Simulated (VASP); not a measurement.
# TeAs (I4mm) in VASP: further runs

Runs on TeAs. Level: r2SCAN. Tasks: single point.

Program: VASP 6.6.1. These are calculated values, not measurements. Logs are shortened: lines on timing, memory, paths and dates and some standing lists are left out, and cuts for length are marked.

## Step 1: The cell of the first run

It takes space group I4mm (No. 107, tetragonal). The conventional cell has a = 4.197 Å, b = 4.197 Å, c = 5.935 Å, α = 90.00°, β = 90.00°, γ = 90.00°. Within 3.5 Å of Te (site symmetry 4mm) lie 6 As at 2.66 to 3.28 Å. As (site symmetry 4mm) has 6 Te at 2.66 to 3.28 Å within 3.5 Å.

## Step 2: Single point, r2SCAN

POSCAR

```
TeAs
1.0
    0.0000000000      2.9676670000      2.9676670000
    2.9676670000      0.0000000000      2.9676670000
    2.9676670000      2.9676670000      0.0000000000
Te As
1 1
Direct
    0.4473492140      0.4473492140      0.5526507860
    0.0000000000      0.0000000000      0.0000000000
```

INCAR.step1

```
SYSTEM = TeAs
PREC = Accurate
ENCUT = 520
ISMEAR = 0
SIGMA = 0.15
LREAL = .False.
LASPH = .True.
NELM = 100
NBANDS = 12
GGA = PE
ALGO = Normal
EDIFF = 1E-4
LWAVE = .True.
LCHARG = .False.
```

INCAR.step2

```
SYSTEM = TeAs
PREC = Accurate
ENCUT = 520
EDIFF = 1E-7
ISMEAR = 0
SIGMA = 0.15
LREAL = .False.
LASPH = .True.
NELM = 100
ALGO = Normal
ISIF = 2
LWAVE = .False.
LCHARG = .False.
METAGGA = R2SCAN
LMIXTAU = .True.
NBANDS = 12
ISTART = 1
```

KPOINTS

```
Automatic mesh
0
Gamma
  14 14 14
  0 0 0
```

Potentials or basis: VASP PAW PBE potentials, release 64 (Te, As).

Command:

```bash
> cat potpaw_PBE.64/Te/POTCAR potpaw_PBE.64/As/POTCAR > POTCAR
> cp INCAR.step1 INCAR
> mpirun -np 1 vasp_std > vasp.out
> cp INCAR.step2 INCAR
> mpirun -np 1 vasp_std > vasp.out
```

OUTCAR:

```text
SYSTEM = TeAs
   PREC = Accurate
   ENCUT = 520
   EDIFF = 1E-7
   ISMEAR = 0
   LREAL = .False.
   LASPH = .True.
   NELM = 100
   ISIF = 2
   METAGGA = R2SCAN
   ISTART = 1

 ion  position               nearest neighbor table
   1  0.447  0.447  0.553-   2 2.66   2 2.98   2 2.98   2 2.98   2 2.98   2 3.28
   2  0.000  0.000  0.000-   1 2.66   1 2.98   1 2.98   1 2.98   1 2.98   1 3.28

  LATTYP: Found a face centered cubic cell.
 ALAT       =     5.9353340000

  Lattice vectors:

 A1 = (   0.0000000000,   2.9676670000,   2.9676670000)
 A2 = (   2.9676670000,   0.0000000000,   2.9676670000)
 A3 = (   2.9676670000,   2.9676670000,   0.0000000000)

Analysis of symmetry for initial positions (statically):
=====================================================================
 Subroutine PRICEL returns:
 Original cell was already a primitive cell.

 Routine SETGRP: Setting up the symmetry group for a
 face centered cubic supercell.

 Subroutine GETGRP returns: Found  8 space group operations
 (whereof  8 operations were pure point group operations)
 out of a pool of 48 trial point group operations.

The static configuration has the point symmetry C_4v.

Analysis of symmetry for dynamics (positions and initial velocities):
=====================================================================
 Subroutine PRICEL returns:
 Original cell was already a primitive cell.

 Routine SETGRP: Setting up the symmetry group for a
 face centered cubic supercell.

 Subroutine GETGRP returns: Found  8 space group operations
 (whereof  8 operations were pure point group operations)
 out of a pool of 48 trial point group operations.

The dynamic configuration has the point symmetry C_4v.

 Subroutine INISYM returns: Found  8 space group operations
 (whereof  8 operations are pure point group operations),
 and found     1 'primitive' translations

----------------------------------------------------------------------------------------

                                     Primitive cell

  volume of cell :      52.2728

  direct lattice vectors                    reciprocal lattice vectors
     0.000000000  2.967667000  2.967667000    -0.168482515  0.168482515  0.168482515
     2.967667000  0.000000000  2.967667000     0.168482515 -0.168482515  0.168482515
     2.967667000  2.967667000  0.000000000     0.168482515  0.168482515 -0.168482515

  length of vectors
     4.196914920  4.196914920  4.196914920     0.291820276  0.291820276  0.291820276

  position of ions in fractional coordinates (direct lattice)
     0.447349214  0.447349214  0.552650786
     0.000000000  0.000000000  0.000000000

  ion indices of the primitive-cell ions
   primitive index   ion index
                 1           1
                 2           2

----------------------------------------------------------------------------------------

 KPOINTS: Automatic mesh

Automatic generation of k-mesh.
 Grid dimensions read from file:
 generate k-points for:   14   14   14

 Generating k-lattice:

  Cartesian coordinates                     Fractional coordinates (reciprocal lattice)
    -0.012034465  0.012034465  0.012034465     0.071428571  0.000000000  0.000000000
     0.012034465 -0.012034465  0.012034465     0.000000000  0.071428571  0.000000000
     0.012034465  0.012034465 -0.012034465     0.000000000  0.000000000  0.071428571

  Length of vectors
     0.020844305  0.020844305  0.020844305

  Shift w.r.t. Gamma in fractional coordinates (k-lattice)
     0.000000000  0.000000000  0.000000000

 Subroutine IBZKPT returns following result:
 ===========================================

 Found    244 irreducible k-points:

 Following reciprocal coordinates:
            Coordinates               Weight
  0.000000  0.000000  0.000000      1.000000
  0.071429  0.000000  0.000000      8.000000
  0.142857  0.000000  0.000000      8.000000
  0.214286  0.000000  0.000000      8.000000
  0.285714  0.000000  0.000000      8.000000
  0.357143  0.000000  0.000000      8.000000
[... 16 lines left out ...]
 -0.428571  0.071429  0.000000      8.000000
  0.000000 -0.428571  0.071429     16.000000
 [... further k-points ...]
   k-points           NKPTS =    244   k-points in BZ     NKDIM =    244   number of bands    NBANDS=     12
   number of dos      NEDOS =    301   number of ions     NIONS =      2
   total plane-waves  NPLWV =  32768
   dimension x,y,z NGX =    32 NGY =   32 NGZ =   32
   dimension x,y,z NGXF=    64 NGYF=   64 NGZF=   64
   ions per type =               1   1
   NGX,Y,Z   is equivalent  to a cutoff of  12.68, 12.68, 12.68 a.u.
   NGXF,Y,Z  is equivalent  to a cutoff of  25.35, 25.35, 25.35 a.u.
 SYSTEM =  TeAs
   PREC   = accura    normal or accurate (medium, high low for compatibility)
   ISTART =      1    job   : 0-new  1-cont  2-samecut
   ICHARG =      0    charge: 1-file 2-atom 10-const
   ISPIN  =      1    spin polarized calculation?
   LNONCOLLINEAR =      F non collinear calculations
   LSORBIT =      F    spin-orbit coupling
   LASPH  =      T    aspherical Exc in radial PAW
   ENCUT  =  520.0 eV  38.22 Ry    6.18 a.u.   7.80  7.80  7.80*2*pi/ulx,y,z
   NELM   =    100;   NELMIN=  2; NELMDL=  0     # of ELM steps
   EDIFF  = 0.1E-06   stopping-criterion for ELM
   LREAL  =      F    real-space projection
   EDIFFG = 0.1E-05   stopping-criterion for IOM
   NSW    =      0    number of steps for IOM
   IBRION =     -1    ionic relax: 0-MD 1-quasi-New 2-CG
   NFREE  =      0    steps in history (QN), initial steepest desc. (CG)
   ISIF   =      2    stress and relaxation
   ISYM   =      2    0-nonsym 1-usesym 2-fastsym
   POTIM  = 0.5000    time-step for ionic-motion
   TEBEG  =    0.0;   TEEND  =   0.0 temperature during run
   PSTRESS=    0.0 pullay stress
   NELECT =      11.0000    total number of electrons
   NUPDOWN=      -1.0000    fix difference up-down
   EMIN   =  10.00;   EMAX   =-10.00  energy-range for DOS
   EFERMI =   0.00;   METHOD = LEGACY
   ISMEAR =     0;   SIGMA  =   0.15  broadening in eV -4-tet -1-fermi 0-gaus
   EFERMI_NEDOS =   21; number of points for ismear=-14 and -15
   IALGO  =     38    algorithm
   IMIX   =      4    mixing-type and parameters
     AMIX     =   0.40;   BMIX     =  1.00
     AMIX_MAG =   1.60;   BMIX_MAG =  1.00
  volume/ion in A,a.u.               =      26.14       176.38
  Fermi-wavevector in a.u.,A,eV,Ry     =   0.973749  1.840120 12.900881  0.948188
  Thomas-Fermi vector in A             =   2.104154
   LORBIT       =      0    0 simple, 1 ext, 2 COOP (PROOUT), +10 PAW based schemes
   METAGGA = R2SCAN    functional components
   LHFCALC =     F    Hartree Fock is set to
   AEXX    =    0.0000 exact exchange contribution
   IVDW    =     0    specifies the selected vdW correction
   LEPSILON=     F    determine dielectric tensor
   LRPA    =     F    only Hartree local field effects (RPA)
 non-spin polarized calculation
 Gauss-broadening in eV      SIGMA  =   0.15
  energy-cutoff  :      520.00
  volume of cell :       52.27
 maximum number of plane-waves:      1423
   NGX = 15   NGY = 15   NGZ = 15

 number of electron      11.0000001 magnetization

 Free energy of the ion-electron system (eV)
  ---------------------------------------------------
  ext. energy  EPLUGINS =         0.00000000
  ---------------------------------------------------
  free energy    TOTEN  =       -39.68448623 eV

  energy without entropy =      -39.67011183  energy(sigma->0) =      -39.67729903

 E-fermi :   6.5583     XC(G=0): -10.2215

 val. band max:        6.5492453432   @ k =  -0.3571   0.2143   0.0000
 cond. band min:       6.5629794132   @ k =   0.2143   0.0714   0.5000
 fundamental gap:      0.0137340699
 Fermi energy:         6.5582640150

 k-point     1 :       0.0000    0.0000    0.0000
  band No.  band energies     occupation
      1      -8.6945      2.00000
      2      -0.7414      2.00000
      3       3.0589      2.00000
      4       3.6784      2.00000
      5       3.6784      2.00000
      6       8.0677      0.00000
      7       8.0677      0.00000
      8       9.0419      0.00000
      9      11.7878      0.00000
     10      12.1883      0.00000
     11      12.1883      0.00000
     12      13.6896      0.00000

 k-point     2 :       0.0714    0.0000    0.0000
  band No.  band energies     occupation
      1      -8.6371      2.00000
      2      -0.9664      2.00000
      3       3.0981      2.00000
      4       3.6850      2.00000
      5       3.7563      2.00000
      6       7.9170      0.00000
      7       7.9770      0.00000
      8       8.8378      0.00000
      9      11.8131      0.00000
     10      12.0565      0.00000
     11      12.1413      0.00000
     12      14.1193      0.00000

 k-point     3 :       0.1429    0.0000    0.0000
  band No.  band energies     occupation
      1      -8.4659      2.00000
      2      -1.5491      2.00000
      3       3.1641      2.00000
      4       3.7094      2.00000
      5       3.9603      2.00000
      6       7.5111      0.00000
      7       7.7189      0.00000
      8       8.3440      0.00000
      9      11.7205      0.00000
     10      12.2294      0.00000
     11      12.2487      0.00000
     12      15.1071      0.00000

 k-point     4 :       0.2143    0.0000    0.0000
  band No.  band energies     occupation
      1      -8.1841      2.00000
      2      -2.3272      2.00000
      3       3.2215      2.00000
      4       3.7630      2.00000
      5       4.1997      2.00000
      6       6.9622      0.00014
      7       7.3354      0.00000
      8       7.7570      0.00000
      9      11.8390      0.00000
     10      12.6591      0.00000
     11      12.7261      0.00000
     12      16.3742      0.00000

 k-point     5 :       0.2857    0.0000    0.0000
  band No.  band energies     occupation
      1      -7.7993      2.00000
      2      -3.1786      2.00000
      3       3.2798      2.00000
      4       3.8582      2.00000
      5       4.4072      2.00000
      6       6.3817      1.90401
      7       6.8947      0.00152
      8       7.2089      0.00000
      9      12.3101      0.00000
     10      13.3436      0.00000
     11      13.4509      0.00000
     12      17.7360      0.00000
[... 228 lines left out ...]
      1      -6.5325      2.00000
      2      -5.0659      2.00000
      3       2.9025      2.00000
      4       3.8182      2.00000
      5       4.6233      2.00000
      6       5.7868      2.00000
      7       6.0743      1.99999
      8       7.1601      0.00000
      9      14.1939      0.00000
     10      15.5623      0.00000
     11      16.3722      0.00000
     12      16.4547      0.00000

 k-point    22 :       0.0000    0.5000    0.0714
  band No.  band energies     occupation
      1      -6.5541      2.00000
      2      -5.0364      2.00000
      3       3.0417      2.00000
      4       3.9055      2.00000
      5       4.1305      2.00000
      6       5.9855      2.00000
      7       6.3437      1.95691
      8       6.9340      0.00040
      9      14.0929      0.00000
     10      15.6076      0.00000
     11      16.4315      0.00000
     12      16.5090      0.00000

 k-point    23 :      -0.4286    0.0714    0.0000
  band No.  band energies     occupation
      1      -6.6520      2.00000
      2      -4.9119      2.00000
      3       2.7009      2.00000
      4       4.1398      2.00000
      5       4.8313      2.00000
      6       5.4286      2.00000
      7       5.9674      2.00000
      8       7.3691      0.00000
      9      13.9606      0.00000
     10      15.2094      0.00000
     11      15.8869      0.00000
     12      16.8594      0.00000

 k-point    24 :       0.0000   -0.4286    0.0714
  band No.  band energies     occupation
      1      -6.6468      2.00000
      2      -4.9249      2.00000
      3       3.0353      2.00000
      4       3.7895      2.00000
      5       4.4016      2.00000
      6       5.8288      2.00000
      7       6.2535      1.99594
      8       7.1043      0.00000
      9      14.1105      0.00000
     10      15.3104      0.00000
     11      15.7403      0.00000
     12      16.7507      0.00000

 [... further k-points ...]

------------------------ aborting loop because EDIFF is reached ----------------------------------------

  FORCE on cell =-STRESS in cart. coord.  units (eV):
  Direction    XX          YY          ZZ          XY          YZ          ZX
  --------------------------------------------------------------------------------------
  -------------------------------------------------------------------------------------
  Total        0.5281859      0.5281859      0.6636197      0.0000000     -0.0000000      0.0000000
  in kB       16.1890685     16.1890685     20.3401582      0.0000000     -0.0000000      0.0000000
  external PRESSURE =      17.5727651 kB  Pullay stress =       0.0000000 kB

 VOLUME and BASIS-vectors are now :
 -----------------------------------------------------------------------------
  energy-cutoff  :      520.00
  volume of cell :       52.27
      direct lattice vectors                 reciprocal lattice vectors
     0.000000000  2.967667000  2.967667000    -0.168482515  0.168482515  0.168482515
     2.967667000  0.000000000  2.967667000     0.168482515 -0.168482515  0.168482515
     2.967667000  2.967667000  0.000000000     0.168482515  0.168482515 -0.168482515

 POSITION                                       TOTAL-FORCE (eV/Angst)
 -----------------------------------------------------------------------------------
      2.96767      2.96767      2.65517         0.000000      0.000000      0.913846
      0.00000      0.00000      0.00000         0.000000      0.000000     -0.913846
 -----------------------------------------------------------------------------------
    total drift:                               -0.000000     -0.000000     -0.000133

  FREE ENERGIE OF THE ION-ELECTRON SYSTEM (eV)
  ---------------------------------------------------
  free  energy   TOTEN  =       -39.6844862324 eV

  energy  without entropy=      -39.6701118255  energy(sigma->0) =      -39.67729903
```

It took 7.2 min on 1 thread of Intel Xeon 8259CL, shared host; peak memory 0.31 GiB.

Results:

| Item | Value |
| --- | --- |
| Free energy | -39.6845 eV |
| Pressure | 1.8 GPa |
| Largest force | 0.914 eV/Å |
| Band gap on the k mesh | zero (an odd number of electrons rules out a gap without spin polarisation) |

Forces on the atoms (eV/Å):
```
Te   0.000  0.000  0.914
As   0.000  0.000 -0.914
```

Caveat: the cell differs from its parent crystal (all Te atoms moved +0.312 Å, as atom 1 towards its neighbour atom 2 (As) at 2.968 Å); the PAW data sets were made with another functional, which shifts forces and pressure a little; spin-orbit coupling is left out, which moves the levels of the heavy elements.

## Step 3: Single point, r2SCAN

POSCAR: that of step 2 with these lines changed.

```diff
@@ -8,3 +8,3 @@
 Direct
-    0.4473492140      0.4473492140      0.5526507860
+    0.4684095284      0.4684095284      0.5315904716
     0.0000000000      0.0000000000      0.0000000000
```

INCAR.step1

```
SYSTEM = TeAs
PREC     = Accurate       ! precision mode
ENCUT    = 520            ! plane-wave cutoff, eV
ISMEAR   = 0              ! smearing method
SIGMA    = 0.15           ! smearing width, eV
LREAL    = .FALSE.        ! projectors in reciprocal space
LASPH    = .TRUE.         ! aspherical terms in the spheres
NELM     = 60             ! most SCF steps
NBANDS   = 12             ! bands
GGA      = PE             ! functional
ALGO     = Normal         ! electronic algorithm
EDIFF    = 1E-4           ! SCF threshold, eV
LWAVE    = .TRUE.         ! write WAVECAR
LCHARG   = .FALSE.        ! write CHGCAR
```

INCAR.step2

```
SYSTEM = TeAs
PREC     = Accurate       ! precision mode
ENCUT    = 520            ! plane-wave cutoff, eV
EDIFF    = 1E-6           ! SCF threshold, eV
ISMEAR   = 0              ! smearing method
SIGMA    = 0.15           ! smearing width, eV
LREAL    = .FALSE.        ! projectors in reciprocal space
LASPH    = .TRUE.         ! aspherical terms in the spheres
NELM     = 60             ! most SCF steps
ALGO     = Normal         ! electronic algorithm
ISIF     = 2              ! what is computed and relaxed
LWAVE    = .FALSE.        ! write WAVECAR
LCHARG   = .FALSE.        ! write CHGCAR
METAGGA  = R2SCAN         ! meta-GGA
LMIXTAU  = .TRUE.       
NBANDS   = 12             ! bands
ISTART   = 1
```

KPOINTS

```
Automatic mesh
0
G
  14 14 14
  0 0 0
```

Potentials or basis: VASP PAW PBE potentials, release 64 (Te, As).

Command:

```bash
> cat potpaw_PBE.64/Te/POTCAR potpaw_PBE.64/As/POTCAR > POTCAR
> cp INCAR.step1 INCAR
> mpirun -np 1 vasp_std > vasp.out
> cp INCAR.step2 INCAR
> mpirun -np 1 vasp_std > vasp.out
```

Run time: 6.8 min. Hardware: 1 thread of Intel Xeon 8259CL, shared host; peak memory 0.31 GiB.

The run converged. Its results:

```
Free energy            : -39.7786 eV
Pressure               : -0.2 GPa
Largest force          : 0.572 eV/Å
Band gap on the k mesh : zero (an odd number of electrons rules out a gap without spin polarisation)
```

Forces on the atoms (eV/Å):
```
Te   0.000  0.000  0.572
As   0.000  0.000 -0.572
```

Stress tensor (GPa, compression positive):
```
-0.28  0.00  0.00
 0.00 -0.28  0.00
 0.00  0.00  0.02
```

Levels at points of the mesh, in eV from the Fermi level:
| k point | band 2 | band 3 | band 4 | band 5 | band 6 | band 7 | band 8 | band 9 |
| --- | --- | --- | --- | --- | --- | --- | --- | --- |
| (0.00, 0.00, 0.00) | -7.18 | -3.04 | -2.81 | -2.81 | 2.10 | 2.10 | 2.47 | 5.34 |
| (0.50, 0.00, 0.00) | -11.71 | -2.47 | -1.99 | -1.45 | -1.29 | -0.75 | -0.32 | 8.62 |
| (0.50, 0.50, 0.00) | -10.25 | -6.59 | -4.77 | -4.77 | 2.47 | 4.21 | 4.21 | 6.06 |
| (0.00, 0.50, 0.50) | -9.89 | -6.80 | -4.80 | -4.70 | 2.00 | 4.31 | 4.61 | 5.92 |

Caveat: the cell differs from its parent crystal (all Te atoms moved +0.188 Å, as atom 1 towards its neighbour atom 2 (As) at 2.968 Å); the PAW data sets were made with another functional, which shifts forces and pressure a little; spin-orbit coupling is left out, which moves the levels of the heavy elements.
